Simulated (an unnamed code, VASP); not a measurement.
# Cu2O (Cuprite): VASP beside the unnamed code, part 2 of 2

Aim: how closely do two programs agree when they are given the same cell, functional and k mesh?

VASP 6.6.1 and the unnamed code.

So far: The starting structure; VASP: band structure, r2SCAN-EpsX with an exact-exchange share of 0.11.

The database entry behind the starting cell differs from later determinations by our own check (0.1 to 0.3 % short, probably kX units), so it need not match the best structure at ambient conditions.

**3. The unnamed code: band structure, r2SCAN-EpsX with an exact-exchange share of 0.11**

Level of this step: the unnamed code beside VASP: Kohn-Sham DFT, plane waves, r2SCAN-EpsX (unnamed code).

The unnamed code runs on its default PAW (the set named soft_2) files.

The same cell, functional, mesh and smearing now go to the unnamed code, which takes its cutoff from its data sets.

Contents of input.yaml:

```yaml
crystal:
  lattice:
    - [4.26, 0.0, 0.0]
    - [0.0, 4.26, 0.0]
    - [0.0, 0.0, 4.26]
  atoms:
    - { symbol: Cu, position: [0.25, 0.25, 0.25] }
    - { symbol: Cu, position: [0.25, 0.75, 0.75] }
    - { symbol: Cu, position: [0.75, 0.75, 0.25] }
    - { symbol: Cu, position: [0.75, 0.25, 0.75] }
    - { symbol: O, position: [0.0, 0.0, 0.0] }
    - { symbol: O, position: [0.5, 0.5, 0.5] }
hamiltonian:
  xc: { exchange: r2scan, correlation: r2scan, exx: { coeff: 0.11 } }
  pseudopotentials: { kind: paw }
kpoints:
  mp_grid: { grid: [3, 3, 3] }
  band_path:
    path:
      - [0.0, 0.0, 0.0]
      - [0.0, 0.3, 0.0]
      - [0.0, 0.5, 0.0]
      - [0.3, 0.5, 0.0]
      - [0.5, 0.5, 0.0]
      - [0.2, 0.2, 0.0]
      - [0.1, 0.1, 0.1]
      - [0.4, 0.4, 0.4]
      - [0.4, 0.5, 0.4]
      - [0.1, 0.5, 0.1]
      - [0.5, 0.5, 0.1]
      - [0.5, 0.5, 0.5]
    npoints: 1
scf:
  occupations: { method: gaussian, width: 0.02 }
  n_extra_bands: 9
output:
  forces: true
  stress: true
  eigenvalues: true
  write_density: true
  write_potential: true
  elf: true
  volumetric_format: npy
```

The run is started by

```bash
$ dft run input.yaml --threads 4 --pin off --max-ram 9216MiB --backend cpu --events-out ev --progress --plain --runs-dir out
```

Numbers of over 12 decimals in the logs are rounded to 6 here.

The program printed:

```text
Warning: output.stress: scf.convergence.dr2_threshold = 1e-7 eV (the SCF's general default) is looser than the 6e-10 eV advised for a printed stress (1e-10 eV for each atom of the cell: 6). What an SCF threshold leaves in a stress goes as its square root, and in the free energy as the threshold itself, and one threshold admits the most on a small cell: [figures from the program's tests cut] Set scf.convergence.dr2_threshold to 6e-10 eV or tighter. The threshold is an SCF's pass mark: one that does not reach it within its budget of iterations ends unconverged, or closes short of it on a stop that the run arms, and scf.convergence.dr2_threshold's page says what that costs each kind of run
Warning: output.stress: scf.exx.energy_threshold = 1e-6 eV is looser than the 6e-8 eV advised for a stress under a hybrid functional (1e-8 eV for each atom of the cell: 6). Every SCF of the exchange loop can meet its threshold on dr2 while the loop round them stops early: no threshold on dr2 bounds what that leaves in the stress. Set scf.exx.energy_threshold to 6e-8 eV or tighter. The threshold is the loop's pass mark: a loop that does not reach it within its budget of cycles ends unconverged, and scf.exx.energy_threshold's page has the law
scf.n_extra_bands = 9 over 44 filled bands (N_el = 88.0): the run solves 53 bands
Engine: dft, x86_64-unknown-linux-gnu
Pseudopotentials: kind: paw
Pseudopotential: Cu, paw, valence charge 19, recommended cutoff 500 eV (meta_gga), Cu.paw
Pseudopotential: O, paw, valence charge 6, recommended cutoff 500 eV (meta_gga), O.paw
Functional definition: unnamed
  parameter a_1 = 0.11
  exchange = (1 - a_1)*r2scan_x + a_1*exact_x
  correlation = r2scan_c
Crystal: 6 atoms, lattice volume = 77.309 Å³
Basis set: ecut = 500 eV, 1935 PW (Γ), exchange–correlation on 128×128×128 points (64 copies of the dense FFT grid, shifted against one another)
Bands: 53, of which v1, the nominal top of the filled ones, is band 44 counted from 1 (43 counted from 0)
Symmetry: 48 space group operations
Space group: Pn-3m (ITA 224), of the structure as read, at distance tolerance 4.3e-5 Å
k-points: 4 of 27
Non-local potential: Cu, projectors of the file, l = 0: 3, l = 1: 2, l = 2: 3, l = 3: 1
Non-local potential: O, projectors of the file, l = 0: 2, l = 1: 2, l = 2: 1
PAW form: soft (Blöchl's): semilocal exchange-correlation on the pseudo side does not see the compensation charge
PAW frozen core: Cu, regenerated for the run's functional, and the local potential with it (the file was generated under x = pbe(κ = 0.804, μ = 0.219515), c = pbe(β = 0.066725))
PAW frozen core: O, regenerated for the run's functional, and the local potential with it (the file was generated under x = pbe(κ = 0.804, μ = 0.219515), c = pbe(β = 0.066725))
PAW one-centre angular grid: Cu, 590 points (default); XC on 160 Gauss nodes
PAW one-centre angular grid: O, 302 points (default); XC on 160 Gauss nodes
Initial density: superposition of atomic densities (neutral atoms: chi_scale 0, normalization atom), corrected by the library's trained network
Initial wavefunctions: pseudopotential atomic-orbital guess
Functional: x = r2scan, c = r2scan; τ floored in thin density (d = 2e-4 eV/Å³), warm-up for x = 0.89 r2scan + 0.11 exact, c = r2scan; τ floored in thin density (d = 2e-4 eV/Å³)
SCF iter   1: F=—  HF=-27659.874316 eV  |F-HF|=—  |Δ(HF+E_count)|=         —  Δρ=3.52e-2  dr2=5.73e-1  dr2_τ=1.18e-1  ethr=1.77e-3  ⟨swp⟩=10.2  Hψ=953  notcnv=0
preconditioner: auto → none  [insulator: Δε(μ)=0.755 eV  Ē_g=10.763 eV  σ=0.020 eV  W_gap=1.00  n_scr=26 (ndim 8)  ℏωp=31.6 eV  f_vac=0.022  D(μ)=0.00/eV (n_scr^D=0)]
SCF iter   2: F=—  HF=-27660.011654 eV  |F-HF|=—  |Δ(HF+E_count)|=   1.37e-1  Δρ=4.17e-2  dr2=7.80e-1  dr2_τ=5.69e-3  ethr=6.51e-4  ⟨swp⟩=4.2  Hψ=658  notcnv=0
iter 3 solved again at ethr=5.26e-6 eV; its pass at ethr=6.51e-4 eV (dr2=4.63e-3 eV) is discarded
SCF iter   3: F=—  HF=-27659.811591 eV  |F-HF|=—  |Δ(HF+E_count)|=   2.00e-1  Δρ=3.98e-3  dr2=4.23e-3  dr2_τ=7.02e-4  ethr=5.26e-6  ⟨swp⟩=3.5  Hψ=996  notcnv=0
SCF iter   4: F=—  HF=-27659.810305 eV  |F-HF|=—  |Δ(HF+E_count)|=   1.29e-3  Δρ=1.59e-3  dr2=1.65e-3  dr2_τ=4.17e-4  ethr=4.80e-6  ⟨swp⟩=4.0  Hψ=647  notcnv=0
SCF iter   5: F=—  HF=-27659.810122 eV  |F-HF|=—  |Δ(HF+E_count)|=   1.83e-4  Δρ=3.96e-4  dr2=9.74e-5  dr2_τ=3.13e-6  ethr=1.88e-6  ⟨swp⟩=3.0  Hψ=457  notcnv=0
SCF iter   6: F=-27659.810105 eV  HF=-27659.810123 eV  |F-HF|=1.84e-5  |Δ(HF+E_count)|=   1.21e-6  Δρ=2.43e-4  dr2=3.60e-5  dr2_τ=1.56e-6  ethr=1.11e-7  ⟨swp⟩=3.0  Hψ=496  notcnv=0
SCF 1 stopped early in 6 iterations: F = -27659.810105 eV  dr2 = 3.60e-5
  greatest PAW one-centre occupation: 1.000 electrons in one spin orbital (limit 2), on the Cu atom at site 3 (counted from 0), in its partial waves of l = 0
Initial density: handed on by an earlier stage of this run
Initial wavefunctions: those handed on with the density
Functional: x = 0.89 r2scan + 0.11 exact, c = r2scan; τ floored in thin density (d = 2e-4 eV/Å³)
Frozen-core exchange: fock
SCF iter   1: F=—  HF=-27655.726106 eV  |F-HF|=—  |Δ(HF+E_count)|=         —  Δρ=2.13e-2  dr2=2.50e-1  dr2_τ=6.08e-4  ethr=4.10e-7  ⟨swp⟩=5.5  Hψ=953  notcnv=0
preconditioner: auto → none  [insulator: Δε(μ)=1.721 eV  Ē_g=11.972 eV  σ=0.020 eV  W_gap=1.00  n_scr=26 (ndim 8)  ℏωp=31.6 eV  f_vac=0.026  D(μ)=0.00/eV (n_scr^D=0)]
SCF iter   2: F=—  HF=-27655.682218 eV  |F-HF|=—  |Δ(HF+E_count)|=   4.39e-2  Δρ=2.85e-3  dr2=5.24e-3  dr2_τ=2.59e-4  ethr=4.10e-7  ⟨swp⟩=5.0  Hψ=842  notcnv=0
SCF iter   3: F=—  HF=-27655.688616 eV  |F-HF|=—  |Δ(HF+E_count)|=   6.40e-3  Δρ=2.19e-3  dr2=2.74e-3  dr2_τ=3.89e-5  ethr=4.10e-7  ⟨swp⟩=4.0  Hψ=658  notcnv=0
SCF iter   4: F=—  HF=-27655.688231 eV  |F-HF|=—  |Δ(HF+E_count)|=   3.85e-4  Δρ=3.20e-4  dr2=4.92e-5  dr2_τ=7.43e-6  ethr=4.10e-7  ⟨swp⟩=4.0  Hψ=609  notcnv=0
SCF iter   5: F=—  HF=-27655.688341 eV  |F-HF|=—  |Δ(HF+E_count)|=   1.10e-4  Δρ=2.98e-4  dr2=3.83e-5  dr2_τ=2.50e-7  ethr=4.77e-8  ⟨swp⟩=4.0  Hψ=524  notcnv=0
SCF iter   6: F=-27655.688329 eV  HF=-27655.688331 eV  |F-HF|=2.20e-6  |Δ(HF+E_count)|=   9.40e-6  Δρ=8.47e-5  dr2=3.50e-6  dr2_τ=3.73e-8  ethr=4.30e-8  ⟨swp⟩=3.2  Hψ=409  notcnv=0
SCF 2 stopped early in 6 iterations: F = -27655.688329 eV  dr2 = 3.50e-6
hybrid outer 1: dexx = +7.332e-3 eV, tail = 1.79e-5 eV
Frozen-core exchange: fock
SCF iter   1: F=—  HF=-27655.688439 eV  |F-HF|=—  |Δ(HF+E_count)|=         —  Δρ=4.35e-5  dr2=1.32e-6  dr2_τ=4.32e-8  ethr=1.02e-7  ⟨swp⟩=3.2  Hψ=459  notcnv=0
preconditioner: auto → none  [insulator: Δε(μ)=1.728 eV  Ē_g=11.843 eV  σ=0.020 eV  W_gap=1.00  n_scr=26 (ndim 8)  ℏωp=31.6 eV  f_vac=0.029  D(μ)=0.00/eV (n_scr^D=0)]
SCF iter   2: F=—  HF=-27655.688440 eV  |F-HF|=—  |Δ(HF+E_count)|=   1.52e-7  Δρ=7.19e-6  dr2=3.25e-8  dr2_τ=3.95e-9  ethr=1.29e-9  ⟨swp⟩=4.0  Hψ=576  notcnv=0
SCF iter   3: F=—  HF=-27655.688440 eV  |F-HF|=—  |Δ(HF+E_count)|=   1.71e-7  Δρ=1.20e-5  dr2=7.61e-8  dr2_τ=5.36e-10  ethr=1.47e-11  ⟨swp⟩=4.0  Hψ=651  notcnv=0
SCF iter   4: F=-27655.688440 eV  HF=-27655.688440 eV  |F-HF|=1.12e-9  |Δ(HF+E_count)|=   1.41e-8  Δρ=1.88e-6  dr2=2.09e-9  dr2_τ=2.31e-11  ethr=1.47e-11  ⟨swp⟩=4.0  Hψ=567  notcnv=0
SCF 3 converged in 4 iterations: F = -27655.688440 eV  dr2 = 2.09e-9
  Residual-converged pass: ⟨swp⟩=2.2  Hψ=330  notcnv=0  max |occ|·‖R‖ = 2.1e-6 eV (tolerance 2.4e-6 eV)  dr2=2.07e-9  dr2_τ=2.21e-11  dr2_onsite=6.05e-10  max |Δocc| = 0.0e0
hybrid outer 2: dexx = +1.821e-7 eV, tail = 7.71e-9 eV, Δε = 1.68e-3 eV (about 4.66e-5 eV left of the loop's levels)
NSCF: frozen V_eff on 12 k-points
hybrid SCF converged: 2 outer / 10 inner (+6 warm-up), last move |dexx| = 1.82e-7 eV, tail = 7.71e-9 eV
Stability not checked: this state was not tested for a lower state beside it, because the functional holds exact exchange (a hybrid, or Hartree-Fock), whose exchange loop this test does not read (fock_operator; see scf.lower_state_search)
Free energy (F): -27655.688440 eV
Frozen-core exchange: fock
Harris-Foulkes:  -27655.688440 eV  (|F-HF|=1.12e-9)
Internal energy: -27655.688440 eV  (E = F + TS)
E sigma→0 (E₀):  -27655.688440 eV
Fermi energy:    11.067894 eV
--- Per-component energies (eV) ---
  E_band       = -2052.273327
  E_kinetic    = 1548.906402
  E_local      = -19831.518008  (includes V_loc(G=0)·N_el)
  E_nonlocal   = 1715.336215
  E_hartree    = 8695.939252
  E_xc         = -426.658266
  E_vxc        = -623.568774  (∫ρ·V_xc dr)
  E_exx        = -225.065443  (= α·E_x^exact, valence–valence)
  E_paw        = -6880.842086  (= ΣΔE_a)
  E_vpaw       = -1844.216396  (= ΣTr[D̂ρ^β])
  E_aug_tail   = 0.002661  (compensation charges beyond the density's cutoff)
  E_vtau       = 41.044249  (kinetic-family band-sum trace: ∫τ·v_τ [+ j·A + Jᵃ·Aᵃ] dr)
  E_ewald      = -12250.259150
  E_core_change = -1.530016  (= ΣΔE_core)
  E_smearing   = -0.000000  (= −TS)
  E_closure    = -0.000000  (closes the sum)
  Σ components = -27655.688440   (vs F -27655.688440, Δ=0.00e0)
--- Forces (eV/Å), atoms counted from 1 ---
  atom   1  Cu     0.00000000    -0.00000000     0.00000000
  atom   2  Cu     0.00000000     0.00000000     0.00000000
  atom   3  Cu     0.00000000    -0.00000000     0.00000000
  atom   4  Cu     0.00000000     0.00000000    -0.00000000
  atom   5  O      0.00000000     0.00000000    -0.00000000
  atom   6  O      0.00000000     0.00000000    -0.00000000
  max |Σ_I F_I| component: 3.47e-18 eV/Å
--- Stress (GPa, compression-positive) ---
       -0.844707      -0.000000       0.000000
       -0.000000      -0.844707       0.000000
        0.000000       0.000000      -0.844707
  P = ⅓ Tr σ = -0.8447 GPa (-8.447 kbar)
--- Band table (eV) ---
  k-point 0: bands = [... 40 lower, 8.2546, 10.2035, 10.2035, 10.2035, 11.9320, 12.5374, 12.5374, 19.8595, ... 5 higher]
  k-point 1: bands = [... 40 lower, 8.4635, 8.4635, 9.9737, 9.9737, 12.8703, 14.0788, 14.1546, 17.5248, ... 5 higher]
  k-point 2: bands = [... 40 lower, 8.5529, 8.5902, 9.5154, 9.7753, 13.2927, 13.8267, 15.0594, 15.9001, ... 5 higher]
  k-point 3: bands = [... 40 lower, 8.7884, 9.3130, 9.3130, 9.5143, 13.7780, 14.4398, 14.4398, 15.6855, ... 5 higher]
```

Run time: 35 s. Hardware: 4 threads of Intel Xeon Platinum 8488C (Sapphire Rapids), shared host; peak memory 0.96 GiB.

**4. Differences**

Known differences besides the potentials themselves: exact exchange at q = 0 is treated differently, which shows on coarse meshes; VASP keeps PBE cores, the unnamed code makes them for the functional; the data sets hold 88 valence electrons in the unnamed code (default PAW (the set named soft_2) files) and 56 in VASP; the cutoff is 500 eV in the unnamed code and 520 eV in VASP; VASP takes a coarser grid for exact exchange (PRECFOCK = Fast). Total energies have different zeros and are not compared.

Both answers:

```csv
quantity,unnamed code,VASP,difference
gap over the path points (eV),1.728,1.737,-0.008
```

Levels at points of the path, from each program's valence-band top (eV; 4 filled, then empty):

```csv
k (reciprocal lattice),unnamed code,VASP
0.000 0.000 0.000,-1.95 0.00 0.00 0.00 1.73 2.33 2.33,-1.95 0.00 0.00 0.00 1.74 2.36 2.36
0.000 0.300 0.000,-1.81 -1.72 -0.19 -0.19 2.50 3.61 3.90,-1.81 -1.71 -0.20 -0.20 2.51 3.63 3.92
0.000 0.500 0.000,-1.52 -1.52 -0.35 -0.35 3.52 3.52 5.44,-1.51 -1.51 -0.35 -0.35 3.53 3.53 5.46
0.300 0.500 0.000,-1.58 -1.58 -0.57 -0.57 3.40 3.40 5.17,-1.56 -1.56 -0.57 -0.57 3.41 3.41 5.18
0.500 0.500 0.000,-1.54 -1.54 -0.68 -0.68 3.12 3.12 5.19,-1.53 -1.53 -0.68 -0.68 3.13 3.13 5.21
0.200 0.200 0.000,-1.93 -1.18 -0.50 -0.18 2.40 3.49 3.94,-1.92 -1.17 -0.50 -0.18 2.40 3.51 3.95
0.100 0.100 0.100,-2.01 -0.47 -0.47 -0.07 2.00 3.05 3.05,-2.01 -0.46 -0.46 -0.07 2.00 3.07 3.07
0.400 0.400 0.400,-1.03 -0.83 -0.77 -0.77 3.64 3.88 3.88,-1.03 -0.84 -0.77 -0.77 3.66 3.90 3.90
0.400 0.500 0.400,-0.87 -0.86 -0.86 -0.67 3.56 3.71 3.96,-0.87 -0.86 -0.85 -0.67 3.58 3.73 3.98
0.100 0.500 0.100,-1.60 -1.50 -0.43 -0.40 3.53 3.63 5.11,-1.59 -1.49 -0.43 -0.40 3.54 3.64 5.13
```

Among the levels compared at these points, filled levels agree within 13 meV and empty ones within 25 meV.

**5. Results**

```
difference in gap over the path points (band structure, r2SCAN-EpsX with an exact-exchange share of 0.11) : -0.0084 eV
```

In words: The difference in gap over the path points is -0.0084 eV (band structure, r2SCAN-EpsX with an exact-exchange share of 0.11), within the 0.08 eV picked in this series as the mark of a large difference. How closely two codes agree says nothing of how well the functional describes the real material.

[Lines on the potential files, build, host, timing and source positions are cut from VASP's logs without a mark.]

[Logs are printed without paths, hosts, clocks, repeated set-up lines and the standing remarks that a program may print on its own settings, such as how far it seeks lower states.]

[Hosts, paths, dates, database ids (printed as entryN), source tags and the programs' standing remarks are cut or masked in the printed files.]
